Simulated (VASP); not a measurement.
# Li8Nb8HO23 (a cell with a defect) in VASP: a series of runs, part 2 of 2

VASP 6.6.1.

### Step 3. Single point, PBE

Input file INCAR:

```
PREC = Accurate
ENCUT = 520
EDIFF = 1E-6
ISMEAR = -1
SIGMA = 0.01
LREAL = Auto
LASPH = True
NELM = 80
ALGO = Normal
ISIF = 2
LWAVE = False
LCHARG = False
GGA = PE
NBANDS = 160
NELECT = 266.0
```

Input file KPOINTS:

```
Automatic mesh
0
Gamma
  2 2 2
  0.5 0.5 0.5
```

Input file POSCAR:

```
Li8Nb8HO23
1.0
    2.5949501352      1.4981951591      4.6722232478
   -5.1899002704      2.9963903182      9.3444464955
    0.0000000000     -5.9927806363      9.3444464955
Li Nb O H
8 8 23 1
Direct
    0.7323786385      0.3444645952      0.3557022706
    0.2087721556      0.1223378197      0.1077911191
    0.7129186195      0.3596853231      0.8634274884
    0.2265541272      0.1066222022      0.6065033415
    0.7333828430      0.8609311914      0.3651728831
    0.2258993689      0.6052087361      0.1115635987
    0.7277484410      0.8549585352      0.8540181016
    0.2066376061      0.6127375640      0.6141811492
    0.9864340907      0.5008420010      0.5011937796
    0.4985440512      0.2481105639      0.2505210322
    1.0001142589      0.4969749260      1.0011318243
    0.5012627279      0.2510674242      0.7458819746
    1.0043156238      0.9953091540      0.5003478715
    0.5103078129      0.7734270139      0.2353589402
    1.0171653976      1.0038455424      0.9908656133
    0.5012945021      0.7471643445      0.7507091154
    0.2847830903      0.3262180079      0.4406829596
    0.6452092950      0.4403211038      0.1400841652
    0.8920782228      0.1361759564      0.3222400619
    0.3905208357      0.0683059005      0.3918173137
    0.7812238422      0.1916884844      0.0721851212
    0.1424602564      0.3857211422      0.1951944482
    0.2805828771      0.3208793738      0.9414118893
    0.6347462610      0.4446581048      0.6392194128
    0.8920768228      0.1393743523      0.8187282624
    0.3877915318      0.0694625340      0.8895209207
    0.7799441757      0.1916404055      0.5713273268
    0.1503544756      0.3907823754      0.6868230892
    0.2773802342      0.8141850677      0.4463764258
    0.6352883336      0.9498437550      0.1378711506
    0.8902855037      0.6389461844      0.3194507170
    0.7693321627      0.6892655259      0.0789994937
    0.1409746303      0.8846144998      0.1965628810
    0.2733460838      0.8210020238      0.9444284513
    0.6451914688      0.9416321505      0.6404161361
    0.8858617333      0.6395165037      0.8234677085
    0.3879793102      0.5697418816      0.8906613670
    0.7887916697      0.6897443581      0.5710866404
    0.1467011848      0.8859712160      0.6937510160
    0.3797215279      0.5804426399      0.3869842899
```

Potentials or basis: VASP PAW PBE potentials, release 64 (Li_sv, Nb_sv, O, H).

Command:

```console
$ cat potpaw_PBE.64/Li_sv/POTCAR potpaw_PBE.64/Nb_sv/POTCAR potpaw_PBE.64/O/POTCAR potpaw_PBE.64/H/POTCAR > POTCAR
$ mpirun -np 1 vasp_std > vasp.out
```

OUTCAR:

```text
PREC = Accurate
   ENCUT = 520
   EDIFF = 1E-6
   ISMEAR = -1
   LREAL = Auto
   LASPH = True
   NELM = 80
   ISIF = 2
   GGA = PE
   NELECT = 266.0

 ion  position               nearest neighbor table
   1  0.732  0.344  0.356-  22 2.06  27 2.08  19 2.14  17 2.19  18 2.23
   2  0.209  0.122  0.108-  23 2.00  19 2.04  30 2.11  21 2.24
   3  0.713  0.360  0.863-  37 2.06  21 2.08  28 2.16  23 2.26
   4  0.227  0.107  0.607-  35 2.08  25 2.10  17 2.15  20 2.23  39 2.28
   5  0.733  0.861  0.365-  33 2.01  38 2.04  20 2.05
   6  0.226  0.605  0.112-  18 2.06  31 2.07  34 2.10  37 2.28
   7  0.728  0.855  0.854-  39 2.06  26 2.13  32 2.16  36 2.20  35 2.22
   8  0.207  0.613  0.614-  29 2.03  36 2.04  24 2.09  38 2.21  28 2.27
   9  0.986  0.501  0.501-  24 1.86  31 1.87  17 1.88  38 2.12  28 2.14
  10  0.499  0.248  0.251-  22 1.88  21 1.89  20 1.89  18 2.15  17 2.17  19 2.18
  11  0.000  0.497  0.001-  18 1.88  23 1.89  36 1.89  22 2.15  37 2.16  32 2.17
  12  0.501  0.251  0.746-  27 1.87  28 1.88  26 1.92  24 2.12  23 2.16  25 2.17
  13  0.004  0.995  0.500-  35 1.88  19 1.88  29 1.90  39 2.15  20 2.16  27 2.17
  14  0.510  0.773  0.235-  32 1.86  33 1.86  30 1.95  29 2.12  31 2.16
  15  0.017  0.004  0.991-  25 1.87  34 1.87  30 1.99  26 2.05  21 2.14  33 2.19
  16  0.501  0.747  0.751-  39 1.88  37 1.88  38 1.91  36 2.15  34 2.16  35 2.16
  17  0.285  0.326  0.441-   9 1.88   4 2.15  10 2.17   1 2.19
[... 7 lines left out ...]
  25  0.892  0.139  0.819-  15 1.87   4 2.10  12 2.17
  26  0.388  0.069  0.890-  12 1.92  15 2.05   7 2.13
  27  0.780  0.192  0.571-  12 1.87   1 2.08  13 2.17
  28  0.150  0.391  0.687-  12 1.88   9 2.14   3 2.16   8 2.27
  29  0.277  0.814  0.446-  13 1.90   8 2.03  14 2.12
  30  0.635  0.950  0.138-  14 1.95  15 1.99   2 2.11
  31  0.890  0.639  0.319-   9 1.87   6 2.07  14 2.16
  32  0.769  0.689  0.079-  14 1.86   7 2.16  11 2.17
  33  0.141  0.885  0.197-  14 1.86   5 2.01  15 2.19
  34  0.273  0.821  0.944-  15 1.87   6 2.10  16 2.16
  35  0.645  0.942  0.640-  13 1.88   4 2.08  16 2.16   7 2.22
  36  0.886  0.640  0.823-  11 1.89   8 2.04  16 2.15   7 2.20
  37  0.388  0.570  0.891-  16 1.88   3 2.06  11 2.16   6 2.28
  38  0.789  0.690  0.571-  16 1.91   5 2.04   9 2.12   8 2.21
  39  0.147  0.886  0.694-  16 1.88   7 2.06  13 2.15   4 2.28
  40  0.380  0.580  0.387-

  LATTYP: Found a base centered monoclinic cell.
 ALAT       =    15.1977748150
 B/A-ratio  =     0.6829815988
 C/A-ratio  =     0.3652177897
 COS(beta)  =    -0.0918250334

  Lattice vectors:

 A1 = (   7.7848504056,  -1.4981951591,  -4.6722232477)
 A2 = (   2.5949501352,   7.4909757954,  -4.6722232477)
 A3 = (   2.5949501352,   1.4981951591,   4.6722232478)

Analysis of symmetry for initial positions (statically):
=====================================================================
 Subroutine PRICEL returns:
 Original cell was already a primitive cell.

 Routine SETGRP: Setting up the symmetry group for a
 base centered monoclinic supercell.

 Subroutine GETGRP returns: Found  1 space group operations
 (whereof  1 operations were pure point group operations)
 out of a pool of  4 trial point group operations.

The static configuration has the point symmetry C_1 .

Analysis of symmetry for dynamics (positions and initial velocities):
=====================================================================
 Subroutine PRICEL returns:
 Original cell was already a primitive cell.

 Routine SETGRP: Setting up the symmetry group for a
 base centered monoclinic supercell.

[... 141 lines left out ...]
   k-points           NKPTS =      4   k-points in BZ     NKDIM =      4   number of bands    NBANDS=    160
   number of dos      NEDOS =    301   number of ions     NIONS =     40
   total plane-waves  NPLWV = 296352
   dimension x,y,z NGX =    42 NGY =   84 NGZ =   84
   dimension x,y,z NGXF=    84 NGYF=  168 NGZF=  168
   ions per type =               8   8  23   1
   NGX,Y,Z   is equivalent  to a cutoff of  12.58, 12.58, 12.58 a.u.
   NGXF,Y,Z  is equivalent  to a cutoff of  25.16, 25.16, 25.16 a.u.
 SYSTEM =  unknown system
   PREC   = accura    normal or accurate (medium, high low for compatibility)
   ISTART =      0    job   : 0-new  1-cont  2-samecut
   ICHARG =      2    charge: 1-file 2-atom 10-const
   ISPIN  =      1    spin polarized calculation?
   LNONCOLLINEAR =      F non collinear calculations
   LSORBIT =      F    spin-orbit coupling
   LASPH  =      T    aspherical Exc in radial PAW
   ENCUT  =  520.0 eV  38.22 Ry    6.18 a.u.  10.32 20.64 20.64*2*pi/ulx,y,z
   NELM   =     80;   NELMIN=  2; NELMDL= -5     # of ELM steps
   EDIFF  = 0.1E-05   stopping-criterion for ELM
   LREAL  =      T    real-space projection
   EDIFFG = 0.1E-04   stopping-criterion for IOM
   NSW    =      0    number of steps for IOM
   IBRION =     -1    ionic relax: 0-MD 1-quasi-New 2-CG
   NFREE  =      0    steps in history (QN), initial steepest desc. (CG)
   ISIF   =      2    stress and relaxation
   ISYM   =      2    0-nonsym 1-usesym 2-fastsym
   POTIM  = 0.5000    time-step for ionic-motion
   TEBEG  =    0.0;   TEEND  =   0.0 temperature during run
   PSTRESS=    0.0 pullay stress
   NELECT =     266.0000    total number of electrons
   NUPDOWN=      -1.0000    fix difference up-down
   EMIN   =  10.00;   EMAX   =-10.00  energy-range for DOS
   EFERMI =   0.00;   METHOD = LEGACY
   ISMEAR =    -1;   SIGMA  =   0.01  broadening in eV -4-tet -1-fermi 0-gaus
   EFERMI_NEDOS =   21; number of points for ismear=-14 and -15
   IALGO  =     38    algorithm
   IMIX   =      4    mixing-type and parameters
     AMIX     =   0.40;   BMIX     =  1.00
     AMIX_MAG =   1.60;   BMIX_MAG =  1.00
  volume/ion in A,a.u.               =      10.90        73.55
  Fermi-wavevector in a.u.,A,eV,Ry     =   1.388539  2.623958 26.232570  1.928040
  Thomas-Fermi vector in A             =   2.512655
   LORBIT       =      0    0 simple, 1 ext, 2 COOP (PROOUT), +10 PAW based schemes
   GGA     = PE    functional components
   LHFCALC =     F    Hartree Fock is set to
   AEXX    =    0.0000 exact exchange contribution
   IVDW    =     0    specifies the selected vdW correction
   LEPSILON=     F    determine dielectric tensor
   LRPA    =     F    only Hartree local field effects (RPA)
 non-spin polarized calculation
  energy-cutoff  :      520.00
  volume of cell :      435.95
 maximum number of plane-waves:     11751
 NGX is ok and might be reduce to    42
   NGX = 21   NGY = 41   NGZ = 41

 number of electron     266.0000003 magnetization

 Free energy of the ion-electron system (eV)
  ---------------------------------------------------
  ext. energy  EPLUGINS =         0.00000000
  ---------------------------------------------------
  free energy    TOTEN  =      -320.45118279 eV

  energy without entropy =     -320.45118279  energy(sigma->0) =     -320.45118279

 E-fermi :   3.7230     XC(G=0): -10.5573

 val. band max:        3.3444389899   @ k =   0.2500   0.2500   0.2500
 cond. band min:       6.5981389057   @ k =   0.2500  -0.2500   0.2500
 fundamental gap:      3.2536999158
 Fermi energy:         3.7230179459

 k-point     1 :       0.2500    0.2500    0.2500
  band No.  band energies     occupation
      1     -51.1575      2.00000
      2     -51.0954      2.00000
      3     -51.0463      2.00000
      4     -51.0013      2.00000
      5     -50.9891      2.00000
      6     -50.9853      2.00000
[... 581 lines left out ...]
    144       7.5784      0.00000
    145       7.7244      0.00000
 [bands above 145 left out]

------------------------ aborting loop because EDIFF is reached ----------------------------------------

  FORCE on cell =-STRESS in cart. coord.  units (eV):
  Direction    XX          YY          ZZ          XY          YZ          ZX
  --------------------------------------------------------------------------------------
  -------------------------------------------------------------------------------------
  Total       -9.2740595     -9.5573331    -11.0472227     -0.6423912      0.0105890      0.2924613
  in kB      -34.0838172    -35.1248979    -40.6005071     -2.3609017      0.0389165      1.0748474
  external PRESSURE =     -36.6030741 kB  Pullay stress =       0.0000000 kB

 VOLUME and BASIS-vectors are now :
 -----------------------------------------------------------------------------
  energy-cutoff  :      520.00
  volume of cell :      435.95
      direct lattice vectors                 reciprocal lattice vectors
     2.594950135  1.498195159  4.672223248     0.192681930  0.111244964  0.071343623
    -5.189900270  2.996390318  9.344446495    -0.096340965  0.055622482  0.035671811
     0.000000000 -5.992780636  9.344446495    -0.000000000 -0.111244964  0.035671811

 POSITION                                       TOTAL-FORCE (eV/Angst)
 -----------------------------------------------------------------------------------
      0.11275     -0.00225      9.96451        -0.000346      0.000752      0.001126
     -0.09317      0.03338      3.12586         0.006189      0.000182     -0.007453
     -0.01674     -3.02848     14.76023         0.004149      0.001520     -0.002950
      0.03454     -2.97574      7.72227        -0.001343      0.003290     -0.007398
     -2.56506      1.49004     14.88379         0.001484     -0.002114     -0.004600
     -2.55478      1.48331      7.75329        -0.006469      0.006124     -0.006283
[... 32 lines left out ...]
     -4.21742     -1.28300     15.44705        -0.011257      0.007804     -0.022510
     -2.02708     -0.01098     10.81421        -0.004288      0.013487     -0.005773
 -----------------------------------------------------------------------------------
    total drift:                                0.001820     -0.000285     -0.023078

  FREE ENERGIE OF THE ION-ELECTRON SYSTEM (eV)
  ---------------------------------------------------
  free  energy   TOTEN  =      -320.4511827883 eV

  energy  without entropy=     -320.4511827883  energy(sigma->0) =     -320.45118279
```

Wall time 14 min (1 thread of Intel Xeon Platinum 8259CL at 2.50GHz (Skylake/Cascade Lake), shared host); peak memory 0.73 GiB.

Results:

```yaml
Free_energy: -320.4512 eV
Largest_force: 0.090 eV/Å
```

Forces in eV/Å, atoms in the order of the input:
```
Li   0.000  0.001  0.001
Li   0.006  0.000 -0.007
Li   0.004  0.002 -0.003
Li  -0.001  0.003 -0.007
Li   0.001 -0.002 -0.005
Li  -0.006  0.006 -0.006
Li   0.004 -0.005  0.003
Li   0.001 -0.013 -0.014
Nb   0.027 -0.003  0.069
Nb   0.046  0.001  0.036
Nb   0.016  0.011  0.049
Nb   0.042 -0.033  0.031
Nb   0.053 -0.034  0.010
Nb   0.017 -0.088  0.005
Nb   0.007 -0.023  0.003
Nb   0.035  0.024  0.026
O    0.006 -0.019  0.024
O    0.014  0.020 -0.034
O   -0.033 -0.015 -0.015
O   -0.040  0.005 -0.009
O   -0.017  0.015  0.019
O    0.002  0.004 -0.037
O   -0.009  0.001  0.009
O    0.024  0.046 -0.047
O   -0.031 -0.019 -0.026
O   -0.017  0.016 -0.020
O   -0.012  0.017  0.033
O   -0.011  0.000 -0.026
O   -0.022  0.051  0.026
O    0.032  0.049 -0.029
O   -0.039 -0.031 -0.020
O    0.021  0.028  0.006
O   -0.010  0.018 -0.004
O   -0.016 -0.013  0.028
O    0.008  0.009 -0.024
O   -0.032 -0.026 -0.019
O   -0.033 -0.021 -0.018
O   -0.017 -0.001  0.022
O   -0.011  0.008 -0.023
H   -0.004  0.013 -0.006
```

Caveat: the k points lie up to 0.57 Å⁻¹ apart; the cell carries a net charge on a neutralising background, which shifts energy and pressure; the cell is charged against a uniform background, so pressure and absolute levels hang on convention; the cutoff is under 1.25 times the usual one of these potentials, so pressure, stress and relaxed cells hold a basis-set (Pulay) error.

### Step 4. Single point, PBE

Input file INCAR:

```
SYSTEM = Li8Nb8HO23
ALGO = Normal
EDIFF = 1E-6
ENCUT = 520
GGA = PE
ISIF = 2
ISMEAR = -1
LASPH = .True.
LCHARG = .True.
LELF = .True.
LREAL = Auto
LVHAR = .True.
LWAVE = .False.
NBANDS = 160
NELECT = 268.0
NELM = 60
PREC = Accurate
SIGMA = 0.01
```

KPOINTS is that of step 3.

Input file POSCAR:

```
Li8Nb8HO23
1.0
    2.5949501352      1.4981951591      4.6722232478
   -5.1899002704      2.9963903182      9.3444464955
    0.0000000000     -5.9927806363      9.3444464955
Li Nb O H
8 8 23 1
Direct
    0.7274213660      0.3478571225      0.3559699135
    0.2136781482      0.1218039845      0.1044605551
    0.7073875465      0.3604076873      0.8649483027
    0.2266125733      0.1130463826      0.6063687500
    0.7181696735      0.8634349309      0.3717082072
    0.2306142716      0.6104072157      0.1082185625
    0.7154856161      0.8586062778      0.8624198672
    0.2046050537      0.6162514541      0.6129771795
    0.9878748677      0.5046847021      0.5009135251
    0.4985554660      0.2551601192      0.2510240513
    1.0017802291      0.5097662905      0.9994122982
    0.4887959612      0.2556070224      0.7550711286
    1.0035479795      1.0063117882      0.5011941099
    0.4937993103      0.7694992730      0.2486975141
    1.0094229090      1.0069114820      0.9944541800
    0.5000331127      0.7547828579      0.7530398087
    0.2905656780      0.3227793568      0.4432500218
    0.6475609066      0.4383320894      0.1373601086
    0.8993323213      0.1366047223      0.3191556561
    0.3911748014      0.0691622928      0.3943327779
    0.7735454877      0.1876462843      0.0753811653
    0.1404482460      0.3831017490      0.1978457526
    0.2850593139      0.3197374857      0.9404170737
    0.6365428362      0.4459802262      0.6314701313
    0.8992811511      0.1423386492      0.8150970847
    0.3915212593      0.0672477025      0.8903658324
    0.7741109113      0.1873609685      0.5751572643
    0.1439743866      0.3897738623      0.6895923646
    0.2910007120      0.8181791204      0.4432645357
    0.6475332038      0.9418893098      0.1248207108
    0.8934717626      0.6338685990      0.3167132035
    0.7661360990      0.6811979797      0.0806315438
    0.1320040969      0.8837300156      0.1995001038
    0.2847493917      0.8179283650      0.9427709290
    0.6474395963      0.9396193920      0.6350257412
    0.8923979224      0.6384764827      0.8184844859
    0.3909230264      0.5674175144      0.8911583287
    0.7873044121      0.6861542316      0.5717924946
    0.1402921425      0.8840815483      0.6981519664
    0.3870101085      0.5706478768      0.3858378081
```

Command:

```console
$ cat potpaw_PBE.64/Li_sv/POTCAR potpaw_PBE.64/Nb_sv/POTCAR potpaw_PBE.64/O/POTCAR potpaw_PBE.64/H/POTCAR > POTCAR
$ mpirun -np 1 vasp_std > vasp.out
```

Run time: 33 min. Hardware: 1 thread of Oxide Virtual Turin-like, shared host; peak memory 0.69 GiB.

The run converged. Its results:

- Free energy: -307.2464 eV
- Largest force: 0.352 eV/Å

Forces on the atoms (eV/Å):
```
Li   0.034 -0.012 -0.014
Li  -0.007 -0.001 -0.012
Li   0.011 -0.033 -0.009
Li   0.004 -0.001 -0.014
Li  -0.019  0.003 -0.018
Li  -0.007  0.030 -0.025
Li  -0.009  0.001 -0.014
Li  -0.029  0.005  0.013
Nb  -0.043 -0.104 -0.219
Nb   0.119  0.079  0.084
Nb   0.045  0.021 -0.027
Nb   0.254 -0.210  0.063
Nb   0.051  0.077 -0.029
Nb  -0.037  0.316  0.024
Nb   0.024  0.182  0.015
Nb  -0.139 -0.307  0.102
O   -0.165 -0.046  0.119
O    0.091 -0.034 -0.084
O   -0.015 -0.037  0.051
O   -0.002  0.002 -0.038
O   -0.025 -0.044 -0.066
O   -0.063  0.029 -0.052
O    0.017  0.007 -0.012
O    0.030  0.027  0.029
O   -0.140 -0.012 -0.033
O   -0.083  0.115  0.037
O   -0.059  0.065  0.050
O   -0.048  0.041 -0.041
O    0.027 -0.068 -0.053
O   -0.013 -0.144 -0.072
O    0.058 -0.056  0.144
O   -0.114 -0.051  0.089
O    0.068 -0.053  0.053
O    0.061 -0.038 -0.056
O    0.065  0.012 -0.071
O    0.026 -0.039  0.082
O   -0.068  0.064  0.005
O    0.107  0.231 -0.014
O    0.030  0.042 -0.023
H   -0.038 -0.056  0.036
```

Levels at points of the mesh, in eV from the Fermi level:
```tsv
k point	band 131	band 132	band 133	band 134	band 135	band 136	band 137	band 138
(0.25, 0.25, 0.25)	-3.47	-3.44	-3.36	-0.16	0.15	0.33	0.36	0.45
```

Caveat: the k points lie up to 0.57 Å⁻¹ apart; the cell carries a net charge on a neutralising background, which shifts energy and pressure; the cell is charged against a uniform background, so pressure and absolute levels hang on convention; the cutoff is under 1.25 times the usual one of these potentials, so pressure, stress and relaxed cells hold a basis-set (Pulay) error.
